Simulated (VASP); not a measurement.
# LaB6: molecular dynamics

How do the atoms of LaB6 move at these temperatures? The start is a cell from a database of measured crystal structures.

Method: PBE with D3(BJ); plane waves and PAW (La, B), in VASP 6.6.1.

## 1. The starting structure

The structure is cubic, space group Pm-3m (No. 221). The conventional cell has a = 4.157 Å, b = 4.157 Å, c = 4.157 Å, α = 90.00°, β = 90.00°, γ = 90.00°. La has 24 B at 3.05 Å nearest. B has 6 B at 1.64 to 2.51 Å and 4 La at 3.05 Å nearest. Farther neighbours are not listed.

As a file:

```cif
data_structure
_symmetry_space_group_name_H-M 'P 1'
_symmetry_Int_Tables_number 1
_cell_length_a 4.1570
_cell_length_b 4.1570
_cell_length_c 4.1570
_cell_angle_alpha 90.000
_cell_angle_beta 90.000
_cell_angle_gamma 90.000
_cell_volume 71.84
loop_
_atom_site_label
_atom_site_type_symbol
_atom_site_fract_x
_atom_site_fract_y
_atom_site_fract_z
_atom_site_occupancy
La1 La 0.00000 0.00000 0.00000 1
B2 B 0.50000 0.50000 0.80250 1
B3 B 0.50000 0.50000 0.19750 1
B4 B 0.50000 0.80250 0.50000 1
B5 B 0.80250 0.50000 0.50000 1
B6 B 0.50000 0.19750 0.50000 1
B7 B 0.19750 0.50000 0.50000 1
```

## 2. Relax the host

First cell and atoms are relaxed at a raised cutoff, so that later runs start from this functional's own cell.

File INCAR:

```
SYSTEM = LaB6
PREC = Accurate
ENCUT = 420
EDIFF = 1E-06
NELM = 120
ISMEAR = 0
SIGMA = 0.1
LREAL = .FALSE.
ALGO = Normal
GGA = PE
IVDW = 12
NBANDS = 21
LASPH = .TRUE.
LORBIT = 11
LWAVE = .FALSE.
LCHARG = .FALSE.
KPAR = 4
IBRION = 2
NSW = 40
ISIF = 3
EDIFFG = -0.02
POTIM = 0.4
```

File POSCAR:

```
LaB6
1.0
    4.1570000000      0.0000000000      0.0000000000
    0.0000000000      4.1570000000      0.0000000000
    0.0000000000      0.0000000000      4.1570000000
La B
1 6
Direct
    0.0000000000      0.0000000000      0.0000000000
    0.5000000000      0.5000000000      0.8025000000
    0.5000000000      0.5000000000      0.1975000000
    0.5000000000      0.8025000000      0.5000000000
    0.8025000000      0.5000000000      0.5000000000
    0.5000000000      0.1975000000      0.5000000000
    0.1975000000      0.5000000000      0.5000000000
```

File KPOINTS:

```
Automatic mesh
0
Gamma
5 5 5
0 0 0
```

Potentials, in the order of the species: La and B (PBE family, release 64).

Run with:

```
> mpirun -np 4 vasp_std
```

Log:

```text
[banner, memory and clock lines left out]
running    4 mpi-ranks, on    1 nodes
 distrk:  each k-point on    1 cores,    4 groups
 distr:  one band on    1 cores,    1 groups

 POSCAR found type information on POSCAR LaB
 POSCAR found :  2 types and       7 ions
 LDA part: xc-table for (Slater+PW92), standard interpolation
 POSCAR, INCAR and KPOINTS ok, starting setup
 FFT: planning ... GRIDC
 FFT: planning ... GRID_SOFT
 FFT: planning ... GRID
 WAVECAR not read
 entering main loop
       N       E                     dE             d eps       ncg     rms          rms(c)
DAV:   1     0.201501275351E+03    0.20150E+03   -0.99598E+03   444   0.146E+03
DAV:   2    -0.265159906346E+02   -0.22802E+03   -0.20848E+03   526   0.279E+02
DAV:   3    -0.523388176191E+02   -0.25823E+02   -0.24753E+02   670   0.132E+02
DAV:   4    -0.532782508722E+02   -0.93943E+00   -0.93460E+00   745   0.204E+01
DAV:   5    -0.533167346025E+02   -0.38484E-01   -0.38432E-01   641   0.334E+00    0.901E+00
DAV:   6    -0.493302179227E+02    0.39865E+01   -0.98203E+00   641   0.174E+01    0.461E+00
DAV:   7    -0.490470714192E+02    0.28315E+00   -0.44312E+00   728   0.106E+01    0.189E+00
DAV:   8    -0.491656966645E+02   -0.11863E+00   -0.22498E+00   715   0.136E+01    0.146E+00
DAV:   9    -0.490289941096E+02    0.13670E+00   -0.34865E-01   702   0.460E+00    0.720E-01
DAV:  10    -0.490116315581E+02    0.17363E-01   -0.30097E-01   750   0.424E+00    0.265E-01
DAV:  11    -0.490090570727E+02    0.25745E-02   -0.20033E-02   696   0.132E+00    0.120E-01
DAV:  12    -0.490089623196E+02    0.94753E-04   -0.66398E-04   651   0.170E-01    0.871E-02
DAV:  13    -0.490085502472E+02    0.41207E-03   -0.26377E-03   723   0.437E-01    0.555E-03
DAV:  14    -0.490085596776E+02   -0.94304E-05   -0.10630E-04   688   0.781E-02    0.278E-03
DAV:  15    -0.490085600682E+02   -0.39065E-06   -0.33560E-06   582   0.117E-02
   1 F= -.50812552E+02 E0= -.50805859E+02  d E =-.508126E+02
 curvature:   0.00 expect dE= 0.000E+00 dE for cont linesearch  0.000E+00
 trial: gam= 0.00000 g(F)=  0.786E-01 g(S)=  0.710E-01 ort = 0.000E+00 (trialstep = 0.100E+01)
 search vector abs. value=  0.150E+00
 bond charge predicted
       N       E                     dE             d eps       ncg     rms          rms(c)
DAV:   1    -0.490458327149E+02   -0.37273E-01   -0.76714E+00   599   0.214E+01    0.174E+00
DAV:   2    -0.489549716586E+02    0.90861E-01   -0.39875E-01   687   0.703E+00    0.757E-01
DAV:   3    -0.489388311093E+02    0.16141E-01   -0.83007E-02   686   0.250E+00    0.182E-01
DAV:   4    -0.489387283818E+02    0.10273E-03   -0.30468E-02   705   0.160E+00    0.148E-01
DAV:   5    -0.489376807702E+02    0.10476E-02   -0.89883E-03   721   0.910E-01    0.623E-02
DAV:   6    -0.489377346267E+02   -0.53857E-04   -0.53637E-04   628   0.131E-01    0.714E-02
DAV:   7    -0.489377115701E+02    0.23057E-04   -0.55532E-05   682   0.646E-02    0.785E-02
DAV:   8    -0.489383487355E+02   -0.63717E-03   -0.20048E-03   678   0.303E-01    0.152E-01
DAV:   9    -0.489381680116E+02    0.18072E-03   -0.25317E-04   700   0.132E-01    0.126E-01
DAV:  10    -0.489381304946E+02    0.37517E-04   -0.17852E-05   723   0.336E-02    0.118E-01
DAV:  11    -0.489380494941E+02    0.81000E-04   -0.25143E-05   710   0.383E-02    0.107E-01
DAV:  12    -0.489380044724E+02    0.45022E-04   -0.11024E-05   699   0.226E-02    0.977E-02
DAV:  13    -0.489378830335E+02    0.12144E-03   -0.95624E-05   718   0.762E-02    0.709E-02
DAV:  14    -0.489377875207E+02    0.95513E-04   -0.15941E-04   734   0.952E-02    0.383E-02
DAV:  15    -0.489377567830E+02    0.30738E-04   -0.76126E-05   734   0.650E-02    0.165E-02
DAV:  16    -0.489377508126E+02    0.59705E-05   -0.23534E-05   716   0.369E-02    0.489E-03
DAV:  17    -0.489377506005E+02    0.21204E-06   -0.25896E-06   619   0.124E-02
   2 F= -.50803498E+02 E0= -.50797796E+02  d E =0.905426E-02
 trial-energy change:    0.009054  1 .order    0.013695   -0.149631    0.177022
 step:   0.4793(harm=  0.4581)  dis= 0.01078  next Energy=   -50.848926 (dE=-0.364E-01)
 bond charge predicted
       N       E                     dE             d eps       ncg     rms          rms(c)
DAV:   1    -0.490469081754E+02   -0.10916E+00   -0.20868E+00   605   0.110E+01    0.976E-01
DAV:   2    -0.490193867254E+02    0.27521E-01   -0.16103E-01   695   0.459E+00    0.346E-01
DAV:   3    -0.490161898928E+02    0.31968E-02   -0.85234E-03   712   0.668E-01    0.134E-01
DAV:   4    -0.490156105137E+02    0.57938E-03   -0.30232E-03   753   0.315E-01    0.330E-02
DAV:   5    -0.490156096622E+02    0.85148E-06   -0.13176E-04   731   0.868E-02    0.246E-02
DAV:   6    -0.490156093369E+02    0.32533E-06   -0.43557E-05   670   0.543E-02    0.372E-03
DAV:   7    -0.490156101372E+02   -0.80038E-06   -0.31409E-06   616   0.120E-02
   3 F= -.50848854E+02 E0= -.50842477E+02  d E =-.363016E-01
 curvature:  -0.23 expect dE=-0.239E-02 dE for cont linesearch -0.507E-06
 trial: gam= 0.06585 g(F)=  0.480E-02 g(S)=  0.563E-02 ort = 0.576E-03 (trialstep = 0.896E+00)
 search vector abs. value=  0.112E-01
 bond charge predicted
       N       E                     dE             d eps       ncg     rms          rms(c)
DAV:   1    -0.490088273496E+02    0.67820E-02   -0.43894E-01   587   0.547E+00    0.497E-01
DAV:   2    -0.490007457038E+02    0.80816E-02   -0.28618E-02   698   0.192E+00    0.193E-01
DAV:   3    -0.489993210750E+02    0.14246E-02   -0.60988E-03   675   0.620E-01    0.380E-02
DAV:   4    -0.489993238115E+02   -0.27365E-05   -0.55253E-04   791   0.187E-01    0.210E-02
DAV:   5    -0.489993347017E+02   -0.10890E-04   -0.34704E-05   691   0.389E-02    0.109E-02
DAV:   6    -0.489993422632E+02   -0.75615E-05   -0.18665E-05   751   0.441E-02    0.318E-03
DAV:   7    -0.489993412930E+02    0.97012E-06   -0.27382E-06   543   0.159E-02
   4 F= -.50851994E+02 E0= -.50845552E+02  d E =-.314007E-02
 trial-energy change:   -0.003140  1 .order   -0.003070   -0.009378    0.003238
 step:   0.6715(harm=  0.6660)  dis= 0.00274  next Energy=   -50.852398 (dE=-0.354E-02)
 bond charge predicted
       N       E                     dE             d eps       ncg     rms          rms(c)
DAV:   1    -0.490052434994E+02   -0.59012E-02   -0.27575E-02   600   0.136E+00    0.127E-01
DAV:   2    -0.490047243593E+02    0.51914E-03   -0.20142E-03   698   0.509E-01    0.467E-02
DAV:   3    -0.490046375536E+02    0.86806E-04   -0.32511E-04   683   0.135E-01    0.105E-02
DAV:   4    -0.490046340925E+02    0.34611E-05   -0.31075E-05   804   0.381E-02    0.549E-03
DAV:   5    -0.490046327698E+02    0.13228E-05   -0.18562E-06   478   0.101E-02    0.245E-03
DAV:   6    -0.490046319304E+02    0.83936E-06   -0.50171E-07   456   0.743E-03
   5 F= -.50852397E+02 E0= -.50845975E+02  d E =-.354362E-02
 curvature:  -0.35 expect dE=-0.197E-05 dE for cont linesearch -0.477E-07
 trial: gam= 0.00952 g(F)=  0.493E-05 g(S)=  0.639E-06 ort =-0.387E-04 (trialstep = 0.851E+00)
 search vector abs. value=  0.584E-05
 reached required accuracy - stopping structural energy minimisation
```

Run time: 30 s. Hardware: 4 MPI ranks of Intel Xeon Platinum 8488C (Sapphire Rapids), shared host; peak memory 0.71 GiB; 94 s of CPU time.

Lines that name or quote the potential files are left out of all logs, and their timing lines are given in words.

OUTCAR, selected parts (step 2):

```text
ion  position               nearest neighbor table
   1  0.000  0.000  0.000-
   2  0.500  0.500  0.803-   3 1.64   4 1.78   5 1.78   6 1.78   7 1.78
   3  0.500  0.500  0.197-   2 1.64   4 1.78   5 1.78   6 1.78   7 1.78
   4  0.500  0.803  0.500-   6 1.64   3 1.78   5 1.78   2 1.78   7 1.78
   5  0.803  0.500  0.500-   7 1.64   3 1.78   4 1.78   6 1.78   2 1.78
   6  0.500  0.197  0.500-   4 1.64   3 1.78   2 1.78   5 1.78   7 1.78
   7  0.197  0.500  0.500-   5 1.64   3 1.78   4 1.78   2 1.78   6 1.78

  LATTYP: Found a simple cubic cell.
 ALAT       =     4.1570000000

 Subroutine GETGRP returns: Found 48 space group operations
 (whereof 48 operations were pure point group operations)

The static configuration has the point symmetry O_h .

 Found     10 irreducible k-points:

   k-points           NKPTS =     10   k-points in BZ     NKDIM =     10   number of bands    NBANDS=     21

   dimension x,y,z NGX =    28 NGY =   28 NGZ =   28
   dimension x,y,z NGXF=    56 NGYF=   56 NGZF=   56

   ENCUT  =  420.0 eV  30.87 Ry    5.56 a.u.   6.95  6.95  6.95*2*pi/ulx,y,z

   NELECT =      29.0000    total number of electrons

 k-points in reciprocal lattice and weights: Automatic mesh
   0.00000000  0.00000000  0.00000000       0.008
   0.20000000  0.00000000  0.00000000       0.048
   0.40000000  0.00000000  0.00000000       0.048
   0.20000000  0.20000000  0.00000000       0.096
   0.40000000  0.20000000  0.00000000       0.192
   0.40000000  0.40000000  0.00000000       0.096
   0.20000000  0.20000000  0.20000000       0.064
   0.40000000  0.20000000  0.20000000       0.192
   0.40000000  0.40000000  0.20000000       0.192
   0.40000000  0.40000000  0.40000000       0.064

 Edisp (eV)   -1.85265

 average (electrostatic) potential at core
       1 -95.5236       2 -23.7627       3 -23.7627       4 -23.7627       5 -23.7627
       6 -23.7627       7 -23.7627

 E-fermi :   8.6928

 k-point     1 :       0.0000    0.0000    0.0000
  band No.  band energies     occupation
    ...
     10       1.7596      2.00000
     11       1.7596      2.00000
     12       6.9122      2.00000
     13       6.9122      2.00000
     14       6.9122      2.00000
     15       8.9994      0.00001
     16       8.9994      0.00001
     17       8.9994      0.00001
     18      10.3438      0.00000
     19      10.3438      0.00000
    ...

 k-point     2 :       0.2000    0.0000    0.0000
  band No.  band energies     occupation
    ...
     11       3.4663      2.00000
     12       6.0855      2.00000
     13       6.0855      2.00000
     14       7.0350      2.00000
     15       7.6791      2.00000
     16       9.9111      0.00000
     17       9.9111      0.00000
     18      10.4281      0.00000
     19      10.7765      0.00000
     20      10.8643      0.00000
    ...

 k-point     3 :       0.4000    0.0000    0.0000
  band No.  band energies     occupation
    ...
     11       5.2520      2.00000
     12       5.3849      2.00000
     13       5.3849      2.00000
     14       6.4387      2.00000
     15       7.2607      2.00000
     16      10.3721      0.00000
     17      10.3973      0.00000
     18      10.3973      0.00000
     19      10.9111      0.00000
     20      10.9111      0.00000
    ...

 Edisp (eV)   -1.84777

  Total      -0.00621    -0.00621    -0.00621    -0.00000     0.00000    -0.00000
  in kB      -0.14203    -0.14203    -0.14203    -0.00000     0.00000    -0.00000
  external pressure =       -0.14 kB  Pullay stress =        0.00 kB

  energy-cutoff  :      420.00
  volume of cell :       70.10
      direct lattice vectors                 reciprocal lattice vectors
     4.123217333  0.000000000  0.000000000     0.242529054 -0.000000000  0.000000000
     0.000000000  4.123217333  0.000000000    -0.000000000  0.242529054 -0.000000000
    -0.000000000  0.000000000  4.123217333    -0.000000000 -0.000000000  0.242529054

 POSITION                                       TOTAL-FORCE (eV/Angst)
 -----------------------------------------------------------------------------------
      0.00000      0.00000      0.00000         0.000000     -0.000000     -0.000000
      2.06161      2.06161      3.30105         0.000000     -0.000000     -0.004612
      2.06161      2.06161      0.82217        -0.000000      0.000000      0.004612
      2.06161      3.30105      2.06161        -0.000000     -0.004612     -0.000000
      3.30105      2.06161      2.06161        -0.004612     -0.000000     -0.000000
      2.06161      0.82217      2.06161         0.000000      0.004612     -0.000000
      0.82217      2.06161      2.06161         0.004612      0.000000     -0.000000
 -----------------------------------------------------------------------------------
    total drift:                                0.000000      0.000000      0.000000

  FREE ENERGIE OF THE ION-ELECTRON SYSTEM (eV)
  ---------------------------------------------------
  free  energy   TOTEN  =       -50.8523974145 eV

  energy  without entropy=      -50.8395522043  energy(sigma->0) =      -50.84597481

 reached required accuracy - stopping structural energy minimisation

 total charge
# of ion       s       p       d       f       tot
--------------------------------------------------
    1        1.993   5.661   0.648   0.235   8.536
    2        0.702   1.383   0.000   0.000   2.085
    3        0.702   1.383   0.000   0.000   2.085
    4        0.702   1.383   0.000   0.000   2.085
    5        0.702   1.383   0.000   0.000   2.085
    6        0.702   1.383   0.000   0.000   2.085
    7        0.702   1.383   0.000   0.000   2.085
--------------------------------------------------
tot          6.203  13.961   0.648   0.235  21.046

[... 3 further parts left out ...]
```

This run has no spin polarisation. Its electron count is odd, so without a moment it is a metal by construction. The k-mesh is coarse for a metal. Dispersion corrections of this kind ignore metallic screening and tend to overbind metals. The run keeps the 48 symmetry operations of its start, so it cannot find a distortion of lower symmetry.

Step by step:

```csv
step,energy less that of the first step (eV),largest force (eV/Å),pressure (GPa),volume (Å³)
1,0.0000,0.5827,-4.62,71.84
2,0.0091,1.0060,2.78,69.40
3,-0.0363,0.1439,-1.32,70.66
4,-0.0394,0.0560,0.43,69.91
5,-0.0398,0.0046,-0.01,70.10
```

```csv
"conventional cell, symmetrised",before,after,change
a (Å),4.157,4.123,-0.8 %
b (Å),4.157,4.123,-0.8 %
c (Å),4.157,4.123,-0.8 %
volume (Å³/atom),10.26,10.01,-2.4 %
```

The relaxed structure:

```xyz
7
Lattice="4.1232 0.0000 0.0000 0.0000 4.1232 0.0000 0.0000 0.0000 4.1232" Properties=species:S:1:pos:R:3 pbc="T T T"
La    0.0000    0.0000    0.0000
B     2.0616    2.0616    3.3010
B     2.0616    2.0616    0.8222
B     2.0616    3.3010    2.0616
B     3.3010    2.0616    2.0616
B     2.0616    0.8222    2.0616
B     0.8222    2.0616    2.0616
```

This step gave:

```yaml
electronic_cycles: 52
electrons: 29
free_energy_toten: -50.8524 eV
energy_at_zero_smearing: -50.8460 eV
fermi_energy: 8.693 eV
labelled_metallic_from_the_levels_on_this_mesh: yes
```

The run ended after 5 ionic steps, 0.040 eV below its first step, once forces and stress met EDIFFG = -0.02.

(Continued in part 2 of 3.)

[Lines on the potential files, build, host, timing and source positions are cut from VASP's logs without a mark.]

[Logs are printed without paths, hosts, clocks, repeated set-up lines and the standing remarks that a program may print on its own settings, such as how far it seeks lower states.]

[Hosts, paths, dates, database ids (printed as entryN), source tags and the programs' standing remarks are cut or masked in the printed files.]

[Runs that stopped without an error message from VASP are left out.]
